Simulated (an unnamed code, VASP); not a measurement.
# AgI (Iodargyrite): VASP beside the unnamed code, part 3 of 3

Wanted: the spread between two codes on one cell, functional and k mesh. The cell is taken from a series of runs on this material, whose earlier steps may have relaxed, scaled, displaced or heated it; both programs get it as it stands.

VASP 6.6.1 and the unnamed code.

So far: Set-up; the unnamed code: zone-centre phonons, PBE; VASP: zone-centre phonons, PBE.

**3. VASP: zone-centre phonons, PBE (continued)**

Level of this step: PBE; plane waves and PAW (Ag, I) (VASP).

Numbers of over 12 decimals in the logs are rounded to 6 here.

From OUTCAR (step 3):

```text
ion  position               nearest neighbor table
   1  0.667  0.333  0.628-   4 2.87   4 2.87   4 2.87   3 2.87
   2  0.333  0.667  0.128-   3 2.87   3 2.87   3 2.87   4 2.87
   3  0.667  0.333  0.002-   2 2.87   2 2.87   2 2.87   1 2.87
   4  0.333  0.667  0.502-   1 2.87   1 2.87   1 2.87   2 2.87

  LATTYP: Found a hexagonal cell.
 ALAT       =     4.6851566737
 C/A-ratio  =     1.6356136520

 Subroutine GETGRP returns: Found 12 space group operations
 (whereof  6 operations were pure point group operations)

The static configuration has the point symmetry C_3v.
 The point group associated with its full space group is C_6v.

 Found     21 irreducible k-points:

   k-points           NKPTS =     21   k-points in BZ     NKDIM =     21   number of bands    NBANDS=     24

   dimension x,y,z NGX =    36 NGY =   36 NGZ =   56
   dimension x,y,z NGXF=    72 NGYF=   72 NGZF=  112

   ENCUT  =  500.0 eV  36.75 Ry    6.06 a.u.   8.54  8.54 13.97*2*pi/ulx,y,z

   NELECT =      36.0000    total number of electrons

 k-points in reciprocal lattice and weights: Automatic mesh
   0.00000000  0.00000000  0.00000000       0.007
   0.16666667  0.00000000  0.00000000       0.042
   0.33333333  0.00000000  0.00000000       0.042
   0.50000000  0.00000000  0.00000000       0.021
   0.16666667  0.16666667  0.00000000       0.042
   0.33333333  0.16666667  0.00000000       0.083
   0.33333333  0.33333333  0.00000000       0.014
   0.00000000  0.00000000  0.25000000       0.014
   0.16666667  0.00000000  0.25000000       0.083
[...]
0.33333333  0.16666667  0.50000000       0.083
   0.33333333  0.33333333  0.50000000       0.014

 average (electrostatic) potential at core
       1 -75.0983       2 -75.0983       3 -93.1697       4 -93.1697

  Total       -0.0397578     -0.0397578     -0.0385439     -0.0000000     -0.0000000      0.0000000
  in kB       -0.4372692     -0.4372692     -0.4239188     -0.0000000     -0.0000000      0.0000000
  external PRESSURE =      -0.4328191 kB  Pullay stress =       0.0000000 kB

  energy-cutoff  :      500.00
  volume of cell :      145.67
      direct lattice vectors                 reciprocal lattice vectors
     4.685156674  0.000000000  0.000000000     0.213440034  0.123229661  0.000000000
    -2.342578337  4.057464700  0.000000000     0.000000000  0.246459322  0.000000000
     0.000000000  0.000000000  7.663106217     0.000000000  0.000000000  0.130495386

 POSITION                                       TOTAL-FORCE (eV/Angst)
 -----------------------------------------------------------------------------------
      2.34258      1.35249      4.80954         0.000000     -0.000000     -0.000859
     -0.00000      2.70498      0.97799        -0.000000      0.000000     -0.000859
      2.34258      1.35249      0.01822         0.000000      0.000000      0.000859
     -0.00000      2.70498      3.84977        -0.000000     -0.000000      0.000859
 -----------------------------------------------------------------------------------
    total drift:                                0.000000      0.000001     -0.000422

 MACROSCOPIC STATIC DIELECTRIC TENSOR (including local field effects in DFT)
 ------------------------------------------------------
           5.173892     0.000000     0.000000
           0.000000     5.173892     0.000000
           0.000000     0.000000     5.157931
 ------------------------------------------------------

 PIEZOELECTRIC TENSOR (including local field effects)  for field in x, y, z        (C/m^2)
          XX          YY          ZZ          XY          YZ          ZX
  --------------------------------------------------------------------------------
  x     0.00000     0.00000     0.00000     0.00000     0.00000     0.18502
  y     0.00000    -0.00000     0.00000     0.00000     0.18502     0.00000
  z     0.17621     0.17621    -0.36214     0.00000    -0.00000     0.00000

 BORN EFFECTIVE CHARGES (including local field effects) (in |e|, cummulative output)
 ---------------------------------------------------------------------------------
 ion    1
    1     1.27211     0.00000     0.00000
    2     0.00000     1.27211     0.00000
    3     0.00000     0.00000     1.29773
 ion    2
    1     1.27211     0.00000     0.00000
    2     0.00000     1.27211     0.00000
    3     0.00000     0.00000     1.29773
 ion    3
    1    -1.27211    -0.00000     0.00000
    2    -0.00000    -1.27211     0.00000
    3     0.00000     0.00000    -1.29773
 ion    4
    1    -1.27211    -0.00000     0.00000
    2    -0.00000    -1.27211    -0.00000
    3    -0.00000    -0.00000    -1.29773

 Eigenvectors and eigenvalues of the dynamical matrix
 ----------------------------------------------------

   1 f  =    3.267257 THz    20.528780 2PiTHz  108.983957 cm-1    13.512282 meV
             X         Y         Z           dx          dy          dz
      2.342578  1.352488  4.809539     0.000000   -0.000000    0.314344
     -0.000000  2.704976  0.977985    -0.000000    0.000000   -0.314344
      2.342578  1.352488  0.018218     0.000000   -0.000000   -0.633394
     -0.000000  2.704976  3.849771    -0.000000    0.000000    0.633394

   2 f  =    2.841952 THz    17.856511 2PiTHz   94.797313 cm-1    11.753364 meV
             X         Y         Z           dx          dy          dz
      2.342578  1.352488  4.809539     0.149269    0.442082    0.000000
     -0.000000  2.704976  0.977985    -0.149269   -0.442082    0.000000
      2.342578  1.352488  0.018218     0.169967    0.503382   -0.000000
     -0.000000  2.704976  3.849771    -0.169967   -0.503382   -0.000000

   3 f  =    2.841952 THz    17.856511 2PiTHz   94.797313 cm-1    11.753364 meV
             X         Y         Z           dx          dy          dz
      2.342578  1.352488  4.809539     0.442082   -0.149269    0.000000
     -0.000000  2.704976  0.977985    -0.442082    0.149269    0.000000
      2.342578  1.352488  0.018218     0.503382   -0.169967   -0.000000
     -0.000000  2.704976  3.849771    -0.503382    0.169967   -0.000000

   4 f  =    2.707960 THz    17.014616 2PiTHz   90.327830 cm-1    11.199219 meV
             X         Y         Z           dx          dy          dz
      2.342578  1.352488  4.809539     0.166176    0.492155    0.000000
     -0.000000  2.704976  0.977985     0.166176    0.492155   -0.000000
      2.342578  1.352488  0.018218    -0.153478   -0.454547    0.000000
     -0.000000  2.704976  3.849771    -0.153478   -0.454547    0.000000

   5 f  =    2.707960 THz    17.014616 2PiTHz   90.327830 cm-1    11.199219 meV
             X         Y         Z           dx          dy          dz
      2.342578  1.352488  4.809539     0.492155   -0.166176    0.000000
     -0.000000  2.704976  0.977985     0.492155   -0.166176    0.000000
      2.342578  1.352488  0.018218    -0.454547    0.153478   -0.000000
     -0.000000  2.704976  3.849771    -0.454547    0.153478   -0.000000

   6 f  =    2.672343 THz    16.790824 2PiTHz   89.139757 cm-1    11.051916 meV
             X         Y         Z           dx          dy          dz
      2.342578  1.352488  4.809539    -0.000000    0.000000    0.520523
     -0.000000  2.704976  0.977985    -0.000000    0.000000    0.520523
      2.342578  1.352488  0.018218     0.000000   -0.000000   -0.478597
     -0.000000  2.704976  3.849771     0.000000   -0.000000   -0.478597

   7 f  =    2.143028 THz    13.465042 2PiTHz   71.483719 cm-1     8.862848 meV
             X         Y         Z           dx          dy          dz
      2.342578  1.352488  4.809539    -0.000000   -0.000000    0.633394
     -0.000000  2.704976  0.977985    -0.000000   -0.000000   -0.633394
      2.342578  1.352488  0.018218    -0.000000    0.000000    0.314344
     -0.000000  2.704976  3.849771     0.000000   -0.000000   -0.314344

   8 f  =    0.616678 THz     3.874700 2PiTHz   20.570150 cm-1     2.550372 meV
             X         Y         Z           dx          dy          dz
      2.342578  1.352488  4.809539    -0.170001   -0.503371   -0.000000
     -0.000000  2.704976  0.977985     0.170001    0.503371   -0.000000
      2.342578  1.352488  0.018218     0.149299    0.442072   -0.000000
     -0.000000  2.704976  3.849771    -0.149299   -0.442072   -0.000000

   9 f  =    0.616678 THz     3.874700 2PiTHz   20.570150 cm-1     2.550372 meV
             X         Y         Z           dx          dy          dz
      2.342578  1.352488  4.809539    -0.503371    0.170001    0.000000
     -0.000000  2.704976  0.977985     0.503371   -0.170001    0.000000
      2.342578  1.352488  0.018218     0.442072   -0.149299    0.000000
     -0.000000  2.704976  3.849771    -0.442072    0.149299    0.000000

  10 f/i=    0.002386 THz     0.014994 2PiTHz    0.079603 cm-1     0.009869 meV
             X         Y         Z           dx          dy          dz
      2.342578  1.352488  4.809539    -0.463959   -0.122110    0.000000
     -0.000000  2.704976  0.977985    -0.463959   -0.122110    0.000000
      2.342578  1.352488  0.018218    -0.502346   -0.132213    0.000000
     -0.000000  2.704976  3.849771    -0.502346   -0.132213    0.000000

  11 f/i=    0.002386 THz     0.014994 2PiTHz    0.079603 cm-1     0.009869 meV
             X         Y         Z           dx          dy          dz
      2.342578  1.352488  4.809539     0.122110   -0.463959   -0.000000
     -0.000000  2.704976  0.977985     0.122110   -0.463959   -0.000000
      2.342578  1.352488  0.018218     0.132213   -0.502346   -0.000000
     -0.000000  2.704976  3.849771     0.132213   -0.502346   -0.000000

  12 f/i=    0.003613 THz     0.022702 2PiTHz    0.120519 cm-1     0.014942 meV
             X         Y         Z           dx          dy          dz
      2.342578  1.352488  4.809539     0.000000   -0.000000    0.478597
     -0.000000  2.704976  0.977985     0.000000   -0.000000    0.478597
      2.342578  1.352488  0.018218     0.000000   -0.000000    0.520523
     -0.000000  2.704976  3.849771     0.000000   -0.000000    0.520523

 MACROSCOPIC STATIC DIELECTRIC TENSOR IONIC CONTRIBUTION
 ------------------------------------------------------
           2.297690     0.000000     0.000000
           0.000000     2.297690     0.000000
           0.000000     0.000000     2.456226
 ------------------------------------------------------

 ELASTIC MODULI CONTR FROM IONIC RELAXATION (kBar)
 Direction    XX          YY          ZZ          XY          YZ          ZX
 --------------------------------------------------------------------------------
 XX        -127.9182     50.6482     73.6945     -0.0000      0.0000      0.0000
 YY          50.6482   -127.9182     73.6945     -0.0000     -0.0000     -0.0000
 ZZ          73.6945     73.6945   -140.5687      0.0000      0.0000      0.0000
 XY          -0.0000     -0.0000      0.0000    -89.2832     -0.0000      0.0000
 YZ           0.0000     -0.0000      0.0000     -0.0000    -30.6819     -0.0000
 ZX          -0.0000     -0.0000      0.0000      0.0000     -0.0000    -44.2215
 --------------------------------------------------------------------------------

 PIEZOELECTRIC TENSOR IONIC CONTR  for field in x, y, z        (C/m^2)
          XX          YY          ZZ          XY          YZ          ZX
  --------------------------------------------------------------------------------
  x    -0.00000     0.00000     0.00000     0.00000    -0.00000    -0.29994
  y     0.00000    -0.00000     0.00000    -0.00000    -0.24984    -0.00000
  z    -0.28987    -0.28987     0.55291    -0.00000    -0.00000    -0.00000
```

The dielectric response converges more slowly with the mesh than energies do, so tensor and charges may still move on a finer one.

**4. Comparison**

Known differences besides the potentials themselves: fixed occupations in the unnamed code, narrow Gaussian smearing in VASP; VASP's response is taken on the typed mesh, the unnamed code refines its own for the field response alone; the data sets hold 72 valence electrons in the unnamed code (on its default PAW (the set named soft_2) files) and 36 in VASP; the cutoff is 340 eV in the unnamed code and 500 eV in VASP; the unnamed code's log warns that its cutoff lies below the recommended one. Total energies have different zeros and are not compared.

The two programs side by side:

```
                                     quantity  unnamed  VASP  difference
                                        ε∞ xx    5.03   5.17     -2.86 %
                                        ε∞ yy    5.03   5.17     -2.86 %
                                        ε∞ zz    5.09   5.16     -1.30 %
Born charge of Ag1 (mean of the diagonal) (e)    1.26   1.28       -0.02
 Born charge of I3 (mean of the diagonal) (e)   -1.26  -1.28       +0.02
                   optical mode 1 to 2 (cm⁻¹)    21.1   20.6        +0.5
                        optical mode 3 (cm⁻¹)    71.8   71.5     +0.37 %
                        optical mode 4 (cm⁻¹)    89.8   89.1     +0.72 %
                   optical mode 5 to 6 (cm⁻¹)    91.1   90.3     +0.88 %
                   optical mode 7 to 8 (cm⁻¹)    95.6   94.8     +0.80 %
                        optical mode 9 (cm⁻¹)   109.2  109.0     +0.19 %
```

Modes are paired by rising frequency, not by their patterns, so a pair may set unlike modes beside each other; they are those without the splitting of longitudinal modes.

**5. Results**

| Quantity | Value |
| --- | --- |
| r.m.s. difference of the optical zone-centre modes, each program's sorted by frequency (zone-centre phonons, PBE) | 0.62 cm⁻¹ |
| difference in ε∞ xx (zone-centre phonons, PBE) | -2.9 % |

The r.m.s. difference of the optical zone-centre modes, each program's sorted by frequency is 0.62 cm⁻¹ (zone-centre phonons, PBE). The data sets hold unlike numbers of valence electrons (72 in the unnamed code and 36 in VASP), so part of the differences may come from the potentials. Among the rows given in per cent, the largest difference of the zone-centre phonons, PBE pair is in ε∞ xx, -2.9 %. Such differences can come from data sets, numerical settings and the points named under the comparisons, not from the functional's error against experiment.

Run times and hardware (PBE, AgI, 4 atoms, k-mesh 6×6×4), on shared hosts:

| program | run | cutoff | hardware | wall time |
| --- | --- | --- | --- | --- |
| VASP | DFPT phonons and dielectric response | 500 eV | 2 MPI ranks of AMD EPYC 9R14 (Zen 4) | not given |
| unnamed code | DFPT phonons | 340 eV | 8 threads of Intel Xeon at 2.70GHz | 79 s |

[Lines on the potential files, build, host, timing and source positions are cut from VASP's logs without a mark.]

[Logs are printed without paths, hosts, clocks, repeated set-up lines and the standing remarks that a program may print on its own settings, such as how far it seeks lower states.]

[Hosts, paths, dates, database ids (printed as entryN), source tags and the programs' standing remarks are cut or masked in the printed files.]

[VASP runs that did not converge can be left out without a line of their own.]
